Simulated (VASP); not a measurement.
# YSe (Pm-3m) in VASP: single point with PBEsol

Aim: the single point of YSe with PBEsol.

Program: VASP 6.6.1. These are calculated values, not measurements. Logs are shortened: lines on timing, memory, paths and dates and some standing lists are left out, and cuts for length are marked.

## Step 1: The cell of the first run

Symmetry: Pm-3m, No. 221, cubic system. The conventional cell has a = 3.622 Å, b = 3.622 Å, c = 3.622 Å, α = 90.00°, β = 90.00°, γ = 90.00°. Within 4.1 Å of Y (site symmetry m-3m) lie 8 Se at 3.14 Å and 6 Y at 3.62 Å. Within 4.1 Å of Se (site symmetry m-3m) lie 8 Y at 3.14 Å and 6 Se at 3.62 Å.

## Step 2: Single point, PBEsol

Contents of INCAR:

```
SYSTEM = YSe
  PREC = Accurate
  ENCUT = 520
  EDIFF = 1E-6
  ISMEAR = 0
  SIGMA = 0.15
  LREAL = .FALSE.
  LASPH = .TRUE.
  NELM = 60
  ALGO = Normal
  ISIF = 2
  LWAVE = .FALSE.
  LCHARG = .FALSE.
  GGA = PS
  NBANDS = 16
```

Contents of KPOINTS:

```
Automatic mesh
0
G
  16 16 16
  0 0 0
```

Contents of POSCAR:

```
YSe
1.0
   -1.2074243395      2.4148486790      2.4148486790
    2.4148486790     -1.2074243395      2.4148486790
    2.4148486790      2.4148486790     -1.2074243395
Y Se
1 1
Direct
    0.0000000000      0.0000000000      0.0000000000
    0.5000000000      0.5000000000      0.5000000000
```

Potentials or basis: VASP PAW PBE potentials, release 64 (Y_sv, Se).

Launch:

```
$ cat potpaw_PBE.64/Y_sv/POTCAR potpaw_PBE.64/Se/POTCAR > POTCAR
$ mpirun -np 1 vasp_std > vasp.out
```

OUTCAR:

```text
SYSTEM = YSe
   PREC = Accurate
   ENCUT = 520
   EDIFF = 1E-6
   ISMEAR = 0
   LREAL = .FALSE.
   LASPH = .TRUE.
   NELM = 60
   ISIF = 2
   GGA = PS

 ion  position               nearest neighbor table
   1  0.000  0.000  0.000-   2 3.14   2 3.14   2 3.14   2 3.14   2 3.14   2 3.14   2 3.14   2 3.14

   2  0.500  0.500  0.500-   1 3.14   1 3.14   1 3.14   1 3.14   1 3.14   1 3.14   1 3.14   1 3.14

  LATTYP: Found a simple cubic cell.
 ALAT       =     3.6222730185

  Lattice vectors:

 A1 = (  -1.2074243395,   2.4148486790,   2.4148486790)
 A2 = (   2.4148486790,  -1.2074243395,   2.4148486790)
 A3 = (   2.4148486790,   2.4148486790,  -1.2074243395)

Analysis of symmetry for initial positions (statically):
=====================================================================
 Subroutine PRICEL returns:
 Original cell was already a primitive cell.

 Routine SETGRP: Setting up the symmetry group for a
 simple cubic supercell.

 Subroutine GETGRP returns: Found 48 space group operations
 (whereof 48 operations were pure point group operations)
 out of a pool of 48 trial point group operations.

The static configuration has the point symmetry O_h .

Analysis of symmetry for dynamics (positions and initial velocities):
=====================================================================
 Subroutine PRICEL returns:
 Original cell was already a primitive cell.

 Routine SETGRP: Setting up the symmetry group for a
 simple cubic supercell.

 Subroutine GETGRP returns: Found 48 space group operations
 (whereof 48 operations were pure point group operations)
 out of a pool of 48 trial point group operations.

The dynamic configuration has the point symmetry O_h .

 Subroutine INISYM returns: Found 48 space group operations
 (whereof 48 operations are pure point group operations),
 and found     1 'primitive' translations

----------------------------------------------------------------------------------------

                                     Primitive cell

  volume of cell :      47.5273

  direct lattice vectors                    reciprocal lattice vectors
    -1.207424339  2.414848679  2.414848679    -0.092023249  0.184046499  0.184046499
     2.414848679 -1.207424339  2.414848679     0.184046499 -0.092023249  0.184046499
     2.414848679  2.414848679 -1.207424339     0.184046499  0.184046499 -0.092023249

  length of vectors
     3.622273019  3.622273019  3.622273019     0.276069748  0.276069748  0.276069748
[... 81 lines left out ...]
   EDIFF  = 0.1E-05   stopping-criterion for ELM
   LREAL  =      F    real-space projection
   EDIFFG = 0.1E-04   stopping-criterion for IOM
   NSW    =      0    number of steps for IOM
   IBRION =     -1    ionic relax: 0-MD 1-quasi-New 2-CG
   NFREE  =      0    steps in history (QN), initial steepest desc. (CG)
   ISIF   =      2    stress and relaxation
   ISYM   =      2    0-nonsym 1-usesym 2-fastsym
   POTIM  = 0.5000    time-step for ionic-motion
   TEBEG  =    0.0;   TEEND  =   0.0 temperature during run
   PSTRESS=    0.0 pullay stress
   NELECT =      17.0000    total number of electrons
   NUPDOWN=      -1.0000    fix difference up-down
   EMIN   =  10.00;   EMAX   =-10.00  energy-range for DOS
   EFERMI =   0.00;   METHOD = LEGACY
   ISMEAR =     0;   SIGMA  =   0.15  broadening in eV -4-tet -1-fermi 0-gaus
   EFERMI_NEDOS =   21; number of points for ismear=-14 and -15
   IALGO  =     38    algorithm
   IMIX   =      4    mixing-type and parameters
     AMIX     =   0.40;   BMIX     =  1.00
     AMIX_MAG =   1.60;   BMIX_MAG =  1.00
  volume/ion in A,a.u.               =      23.76       160.37
  Fermi-wavevector in a.u.,A,eV,Ry     =   1.162099  2.196050 18.374329  1.350475
  Thomas-Fermi vector in A             =   2.298664
   LORBIT       =      0    0 simple, 1 ext, 2 COOP (PROOUT), +10 PAW based schemes
   GGA     = PS    functional components
   LHFCALC =     F    Hartree Fock is set to
   AEXX    =    0.0000 exact exchange contribution
   IVDW    =     0    specifies the selected vdW correction
   LEPSILON=     F    determine dielectric tensor
   LRPA    =     F    only Hartree local field effects (RPA)
 non-spin polarized calculation
 Gauss-broadening in eV      SIGMA  =   0.15
  energy-cutoff  :      520.00
  volume of cell :       47.53
 maximum number of plane-waves:      1328
 NGX is ok and might be reduce to    28
   NGX = 13   NGY = 13   NGZ = 13

 number of electron      17.0000001 magnetization

 Free energy of the ion-electron system (eV)
  ---------------------------------------------------
  ext. energy  EPLUGINS =         0.00000000
  ---------------------------------------------------
  free energy    TOTEN  =       -13.79741984 eV

  energy without entropy =      -13.77315206  energy(sigma->0) =      -13.78528595

 E-fermi :   5.3415     XC(G=0): -10.4048

 val. band max:        5.3391799800   @ k =   0.5000   0.1875   0.0625
 cond. band min:       5.3424561721   @ k =   0.4375   0.1875   0.0625
 fundamental gap:      0.0032761921
 Fermi energy:         5.3415030292

 k-point     1 :       0.0000    0.0000    0.0000
  band No.  band energies     occupation
      1     -37.8963      2.00000
      2     -17.7892      2.00000
      3     -17.7892      2.00000
      4     -17.7892      2.00000
      5      -9.0528      2.00000
      6       3.2555      2.00000
[... 433 lines left out ...]
      3     -17.8015      2.00000
      4     -17.7538      2.00000
      5      -8.1515      2.00000
      6      -0.8765      2.00000
[... 8 lines left out ...]
     15      10.8946      0.00000
     16      11.3433      0.00000

 [... further k-points ...]

------------------------ aborting loop because EDIFF is reached ----------------------------------------

  FORCE on cell =-STRESS in cart. coord.  units (eV):
  Direction    XX          YY          ZZ          XY          YZ          ZX
  --------------------------------------------------------------------------------------
  -------------------------------------------------------------------------------------
  Total       -2.1328407     -2.1328407     -2.1328407      0.0000000     -0.0000000     -0.0000000
  in kB      -71.8994316    -71.8994316    -71.8994316      0.0000000     -0.0000000     -0.0000000
  external PRESSURE =     -71.8994316 kB  Pullay stress =       0.0000000 kB

 VOLUME and BASIS-vectors are now :
 -----------------------------------------------------------------------------
  energy-cutoff  :      520.00
  volume of cell :       47.53
      direct lattice vectors                 reciprocal lattice vectors
    -1.207424339  2.414848679  2.414848679    -0.092023249  0.184046499  0.184046499
     2.414848679 -1.207424339  2.414848679     0.184046499 -0.092023249  0.184046499
     2.414848679  2.414848679 -1.207424339     0.184046499  0.184046499 -0.092023249

 POSITION                                       TOTAL-FORCE (eV/Angst)
 -----------------------------------------------------------------------------------
      0.00000      0.00000      0.00000        -0.000000      0.000000     -0.000000
      1.81114      1.81114      1.81114         0.000000     -0.000000      0.000000
 -----------------------------------------------------------------------------------
    total drift:                                0.000000     -0.000000      0.000000

  FREE ENERGIE OF THE ION-ELECTRON SYSTEM (eV)
  ---------------------------------------------------
  free  energy   TOTEN  =       -13.7974198444 eV

  energy  without entropy=      -13.7731520595  energy(sigma->0) =      -13.78528595
```

Wall time 63 s (1 thread of Intel Xeon Platinum 8488C (Sapphire Rapids), shared host); peak memory 0.28 GiB.

Results:

* Free energy: -13.7974 eV
* Pressure: -7.2 GPa

Caveat: the PAW data sets were made with another functional, which shifts forces and pressure a little.
